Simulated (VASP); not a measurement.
# TiRh (P4/mmm) in VASP: notebook

One crystal, TiRh, is run at these levels: PBEsol; tasks: electric field gradients.

All numbers are computed with VASP 6.6.1; they aren't measurements. Logs are shortened: lines on timing, memory, paths and dates and some standing lists are left out, and cuts for length are marked.

## Step 1: The undisturbed crystal

The structure is tetragonal, space group P4/mmm (No. 123). Conventional cell: a = 2.988 Å, b = 2.988 Å, c = 3.350 Å, α = 90.00°, β = 90.00°, γ = 90.00°. Around Ti (site symmetry 4/mmm) lie 8 Rh at 2.70 Å and 4 Ti at 2.99 Å. Around Rh (site symmetry 4/mmm) lie 8 Ti at 2.70 Å and 4 Rh at 2.99 Å.

## Step 2: Electric field gradients, PBEsol (volume scaled by 0.94, PAW files)

The input, INCAR:

```
SYSTEM = TiRh
PREC     = Accurate       ! precision mode
ENCUT    = 520            ! plane-wave cutoff, eV
EDIFF    = 1E-8           ! SCF threshold, eV
ISMEAR   = -1             ! smearing method
SIGMA    = 0.05           ! smearing width, eV
LREAL    = .False.        ! projectors in reciprocal space
LASPH    = .True.         ! aspherical terms in the spheres
NELM     = 60             ! most SCF steps
ALGO     = Normal         ! electronic algorithm
ISIF     = 2              ! what is computed and relaxed
LWAVE    = .False.        ! write WAVECAR
LCHARG   = .False.        ! write CHGCAR
GGA      = PS             ! functional
LEFG     = .True.       
NBANDS   = 20             ! bands
```

The input, KPOINTS:

```
Automatic mesh
0
Gamma
  11 11 10
  0 0 0
```

The input, POSCAR:

```
TiRh
1.0
    2.9270032928      0.0000000000      0.0000000000
    0.0000000000      2.9270032928      0.0000000000
    0.0000000000      0.0000000000      3.2816134642
Ti Rh
1 1
Direct
    0.5000000000      0.5000000000      0.5000000000
    0.0000000000      0.0000000000      0.0000000000
```

Potentials or basis: VASP PAW PBE potentials, release 64 (Ti_sv, Rh_pv).

Run with:

```console
$ cat potpaw_PBE.64/Ti_sv/POTCAR potpaw_PBE.64/Rh_pv/POTCAR > POTCAR
$ mpirun -np 1 vasp_std > vasp.out
```

OUTCAR:

```text
SYSTEM = TiRh
   PREC = Accurate
   ENCUT = 520
   EDIFF = 1E-8
   ISMEAR = -1
   LREAL = .False.
   LASPH = .True.
   NELM = 60
   ISIF = 2
   GGA = PS

 ion  position               nearest neighbor table
   1  0.500  0.500  0.500-   2 2.64   2 2.64   2 2.64   2 2.64   2 2.64   2 2.64   2 2.64   2 2.64

   2  0.000  0.000  0.000-   1 2.64   1 2.64   1 2.64   1 2.64   1 2.64   1 2.64   1 2.64   1 2.64

  LATTYP: Found a simple tetragonal cell.
 ALAT       =     2.9270032928
 C/A-ratio  =     1.1211512718

  Lattice vectors:

 A1 = (   2.9270032928,   0.0000000000,   0.0000000000)
 A2 = (   0.0000000000,   2.9270032928,   0.0000000000)
 A3 = (   0.0000000000,   0.0000000000,   3.2816134642)

Analysis of symmetry for initial positions (statically):
=====================================================================
 Subroutine PRICEL returns:
 Original cell was already a primitive cell.

 Routine SETGRP: Setting up the symmetry group for a
 simple tetragonal supercell.

 Subroutine GETGRP returns: Found 16 space group operations
 (whereof 16 operations were pure point group operations)
 out of a pool of 16 trial point group operations.

The static configuration has the point symmetry D_4h.

Analysis of symmetry for dynamics (positions and initial velocities):
=====================================================================
 Subroutine PRICEL returns:
 Original cell was already a primitive cell.

 Routine SETGRP: Setting up the symmetry group for a
 simple tetragonal supercell.

 Subroutine GETGRP returns: Found 16 space group operations
 (whereof 16 operations were pure point group operations)
 out of a pool of 16 trial point group operations.

The dynamic configuration has the point symmetry D_4h.

 Subroutine INISYM returns: Found 16 space group operations
 (whereof 16 operations are pure point group operations),
 and found     1 'primitive' translations

----------------------------------------------------------------------------------------

                                     Primitive cell

  volume of cell :      28.1147

  direct lattice vectors                    reciprocal lattice vectors
     2.927003293  0.000000000  0.000000000     0.341646353  0.000000000  0.000000000
     0.000000000  2.927003293  0.000000000     0.000000000  0.341646353  0.000000000
     0.000000000  0.000000000  3.281613464     0.000000000  0.000000000  0.304728150

  length of vectors
     2.927003293  2.927003293  3.281613464     0.341646353  0.341646353  0.304728150

  position of ions in fractional coordinates (direct lattice)
     0.500000000  0.500000000  0.500000000
     0.000000000  0.000000000  0.000000000

  ion indices of the primitive-cell ions
   primitive index   ion index
                 1           1
                 2           2

----------------------------------------------------------------------------------------

 KPOINTS: Automatic mesh

Automatic generation of k-mesh.
 Grid dimensions read from file:
 generate k-points for:   11   11   10

 Generating k-lattice:

  Cartesian coordinates                     Fractional coordinates (reciprocal lattice)
     0.031058759  0.000000000  0.000000000     0.090909091  0.000000000  0.000000000
     0.000000000  0.031058759  0.000000000     0.000000000  0.090909091  0.000000000
     0.000000000  0.000000000  0.030472815     0.000000000  0.000000000  0.100000000

  Length of vectors
     0.031058759  0.031058759  0.030472815

  Shift w.r.t. Gamma in fractional coordinates (k-lattice)
     0.000000000  0.000000000  0.000000000

 Subroutine IBZKPT returns following result:
 ===========================================

 Found    126 irreducible k-points:

 Following reciprocal coordinates:
            Coordinates               Weight
  0.000000  0.000000  0.000000      1.000000
  0.090909  0.000000  0.000000      4.000000
  0.181818  0.000000  0.000000      4.000000
  0.272727  0.000000  0.000000      4.000000
  0.363636  0.000000  0.000000      4.000000
  0.454545  0.000000  0.000000      4.000000
[... 16 lines left out ...]
  0.090909  0.000000  0.100000      8.000000
  0.181818  0.000000  0.100000      8.000000
 [... further k-points ...]
   k-points           NKPTS =    126   k-points in BZ     NKDIM =    126   number of bands    NBANDS=     20
   number of dos      NEDOS =    301   number of ions     NIONS =      2
   total plane-waves  NPLWV =  13824
   dimension x,y,z NGX =    24 NGY =   24 NGZ =   24
   dimension x,y,z NGXF=    48 NGYF=   48 NGZF=   48
   ions per type =               1   1
   NGX,Y,Z   is equivalent  to a cutoff of  13.63, 13.63, 12.16 a.u.
   NGXF,Y,Z  is equivalent  to a cutoff of  27.26, 27.26, 24.32 a.u.
 SYSTEM =  TiRh
   PREC   = accura    normal or accurate (medium, high low for compatibility)
   ISTART =      0    job   : 0-new  1-cont  2-samecut
   ICHARG =      2    charge: 1-file 2-atom 10-const
   ISPIN  =      1    spin polarized calculation?
   LNONCOLLINEAR =      F non collinear calculations
   LSORBIT =      F    spin-orbit coupling
   LASPH  =      T    aspherical Exc in radial PAW
   ENCUT  =  520.0 eV  38.22 Ry    6.18 a.u.   5.44  5.44  6.10*2*pi/ulx,y,z
   NELM   =     60;   NELMIN=  2; NELMDL= -5     # of ELM steps
   EDIFF  = 0.1E-07   stopping-criterion for ELM
   LREAL  =      F    real-space projection
   EDIFFG = 0.1E-06   stopping-criterion for IOM
   NSW    =      0    number of steps for IOM
   IBRION =     -1    ionic relax: 0-MD 1-quasi-New 2-CG
   NFREE  =      0    steps in history (QN), initial steepest desc. (CG)
   ISIF   =      2    stress and relaxation
   ISYM   =      2    0-nonsym 1-usesym 2-fastsym
   POTIM  = 0.5000    time-step for ionic-motion
   TEBEG  =    0.0;   TEEND  =   0.0 temperature during run
   PSTRESS=    0.0 pullay stress
   NELECT =      27.0000    total number of electrons
   NUPDOWN=      -1.0000    fix difference up-down
   EMIN   =  10.00;   EMAX   =-10.00  energy-range for DOS
   EFERMI =   0.00;   METHOD = LEGACY
   ISMEAR =    -1;   SIGMA  =   0.05  broadening in eV -4-tet -1-fermi 0-gaus
   EFERMI_NEDOS =   21; number of points for ismear=-14 and -15
   IALGO  =     38    algorithm
   IMIX   =      4    mixing-type and parameters
     AMIX     =   0.40;   BMIX     =  1.00
     AMIX_MAG =   1.60;   BMIX_MAG =  1.00
  volume/ion in A,a.u.               =      14.06        94.86
  Fermi-wavevector in a.u.,A,eV,Ry     =   1.615170  3.052228 35.494510  2.608773
  Thomas-Fermi vector in A             =   2.709961
   LORBIT       =      0    0 simple, 1 ext, 2 COOP (PROOUT), +10 PAW based schemes
   GGA     = PS    functional components
   LHFCALC =     F    Hartree Fock is set to
   AEXX    =    0.0000 exact exchange contribution
   IVDW    =     0    specifies the selected vdW correction
   LEPSILON=     F    determine dielectric tensor
   LRPA    =     F    only Hartree local field effects (RPA)
 non-spin polarized calculation
  energy-cutoff  :      520.00
  volume of cell :       28.11
 maximum number of plane-waves:       774
 NGX is ok and might be reduce to    24
   NGX = 11   NGY = 11   NGZ = 13

 number of electron      27.0000013 magnetization

 Free energy of the ion-electron system (eV)
  ---------------------------------------------------
  ext. energy  EPLUGINS =         0.00000000
  ---------------------------------------------------
  free energy    TOTEN  =       -17.96001015 eV

  energy without entropy =      -17.94267581  energy(sigma->0) =      -17.95134298

 E-fermi :  11.5068     XC(G=0): -13.3871

 val. band max:       11.4793687492   @ k =   0.4545   0.3636   0.0000
 cond. band min:      11.5155810912   @ k =   0.0909   0.0909   0.2000
 fundamental gap:      0.0362123419
 Fermi energy:        11.5067755192

 k-point     1 :       0.0000    0.0000    0.0000
  band No.  band energies     occupation
      1     -45.6529      2.00000
      2     -35.3622      2.00000
      3     -35.3214      2.00000
      4     -35.3214      2.00000
      5     -21.9395      2.00000
      6     -21.8155      2.00000
[... 12 lines left out ...]
     19      18.3361      0.00000
     20      21.7978      0.00000

 k-point     2 :       0.0909    0.0000    0.0000
  band No.  band energies     occupation
      1     -45.6501      2.00000
      2     -35.3606      2.00000
      3     -35.3340      2.00000
      4     -35.3200      2.00000
      5     -21.9386      2.00000
      6     -21.8456      2.00000
[... 12 lines left out ...]
     19      18.9979      0.00000
     20      21.0702      0.00000

 k-point     3 :       0.1818    0.0000    0.0000
  band No.  band energies     occupation
      1     -45.6427      2.00000
      2     -35.3679      2.00000
      3     -35.3560      2.00000
      4     -35.3164      2.00000
      5     -21.9363      2.00000
      6     -21.9259      2.00000
[... 12 lines left out ...]
     19      19.4578      0.00000
     20      20.4833      0.00000

 k-point     4 :       0.2727    0.0000    0.0000
  band No.  band energies     occupation
      1     -45.6330      2.00000
      2     -35.4119      2.00000
      3     -35.3501      2.00000
      4     -35.3116      2.00000
      5     -22.0298      2.00000
      6     -21.9333      2.00000
[... 12 lines left out ...]
     19      17.7009      0.00000
     20      22.3083      0.00000

 k-point     5 :       0.3636    0.0000    0.0000
  band No.  band energies     occupation
      1     -45.6240      2.00000
      2     -35.4521      2.00000
      3     -35.3447      2.00000
      4     -35.3072      2.00000
      5     -22.1240      2.00000
      6     -21.9305      2.00000
[... 12 lines left out ...]
     19      16.2754      0.00000
     20      24.2727      0.00000
[... 353 lines left out ...]
      6     -22.1065      2.00000
[... 12 lines left out ...]
     19      14.7811      0.00000
     20      21.3614      0.00000

 k-point    22 :       0.0000    0.0000    0.1000
  band No.  band energies     occupation
      1     -45.6525      2.00000
      2     -35.3652      2.00000
      3     -35.3208      2.00000
      4     -35.3208      2.00000
      5     -21.9540      2.00000
      6     -21.8160      2.00000
[... 12 lines left out ...]
     19      17.7063      0.00000
     20      22.2518      0.00000

 k-point    23 :       0.0909    0.0000    0.1000
  band No.  band energies     occupation
      1     -45.6496      2.00000
      2     -35.3638      2.00000
      3     -35.3335      2.00000
      4     -35.3195      2.00000
      5     -21.9528      2.00000
      6     -21.8455      2.00000
[... 12 lines left out ...]
     19      18.3205      0.00000
     20      21.5107      0.00000

 k-point    24 :       0.1818    0.0000    0.1000
  band No.  band energies     occupation
      1     -45.6420      2.00000
      2     -35.3687      2.00000
      3     -35.3588      2.00000
      4     -35.3158      2.00000
      5     -21.9511      2.00000
      6     -21.9227      2.00000
[... 12 lines left out ...]
     19      19.2996      0.00000
     20      20.2436      0.00000

 [... further k-points ...]
[... 5 lines left out ...]
  --------------------------------------------------------------------------------------
  -------------------------------------------------------------------------------------
  Total        0.8391288      0.8391288      1.4726239      0.0000000      0.0000000      0.0000000
  in kB       47.8195370     47.8195370     83.9206016      0.0000000      0.0000000      0.0000000
  external PRESSURE =      59.8532252 kB  Pullay stress =       0.0000000 kB

 VOLUME and BASIS-vectors are now :
 -----------------------------------------------------------------------------
  energy-cutoff  :      520.00
  volume of cell :       28.11
      direct lattice vectors                 reciprocal lattice vectors
     2.927003293  0.000000000  0.000000000     0.341646353  0.000000000  0.000000000
     0.000000000  2.927003293  0.000000000     0.000000000  0.341646353  0.000000000
     0.000000000  0.000000000  3.281613464     0.000000000  0.000000000  0.304728150

 POSITION                                       TOTAL-FORCE (eV/Angst)
 -----------------------------------------------------------------------------------
      1.46350      1.46350      1.64081         0.000000      0.000000      0.000000
      0.00000      0.00000      0.00000         0.000000      0.000000      0.000000
 -----------------------------------------------------------------------------------
    total drift:                                0.000000      0.000000     -0.000000

  FREE ENERGIE OF THE ION-ELECTRON SYSTEM (eV)
  ---------------------------------------------------
  free  energy   TOTEN  =       -17.9600101453 eV

  energy  without entropy=      -17.9426758063  energy(sigma->0) =      -17.95134298

 Electric field gradients (V/A^2)
---------------------------------------------------------------------
 ion       V_xx      V_yy      V_zz      V_xy      V_xz      V_yz
---------------------------------------------------------------------
   1       2.685     2.685    -5.370    -0.000     0.000     0.000
   2     -16.188   -16.188    32.375    -0.000    -0.000     0.000
---------------------------------------------------------------------

 Electric field gradients after diagonalization (V/A^2)
 (convention: |V_zz| > |V_xx| > |V_yy|)
----------------------------------------------------------------------
 ion       V_xx      V_yy      V_zz     asymmetry (V_yy - V_xx)/ V_zz
----------------------------------------------------------------------
   1       2.685     2.685    -5.370       0.000
   2     -16.188   -16.188    32.375       0.000
----------------------------------------------------------------------

           NMR quadrupolar parameters

 Cq : quadrupolar parameter    Cq=e*Q*V_zz/h
 eta: asymmetry parameters     (V_yy - V_xx)/ V_zz
 Q  : nuclear electric quadrupole moment in mb (millibarn)
----------------------------------------------------------------------
 ion       Cq(MHz)       eta       Q (mb)
----------------------------------------------------------------------
   1      -0.013       0.000       1.000
   2       0.078       0.000       1.000
----------------------------------------------------------------------
```

It took 22 s on 1 thread of Intel Xeon 6975P-C (Granite Rapids), shared host; peak memory 0.19 GiB.

Results:

```
Free energy            : -17.9600 eV
Pressure               : 6.0 GPa
Band gap on the k mesh : none (metal or under the smearing width)
```

Electric field gradients, principal values (V/Å²):
```csv
atom,Vxx,Vyy,Vzz
1 Ti,2.685,2.685,-5.370
2 Rh,-16.188,-16.188,32.375
```

Caveat: the PAW data sets were made with another functional, which shifts forces and pressure a little.

(Continued in part 2 of 2.)
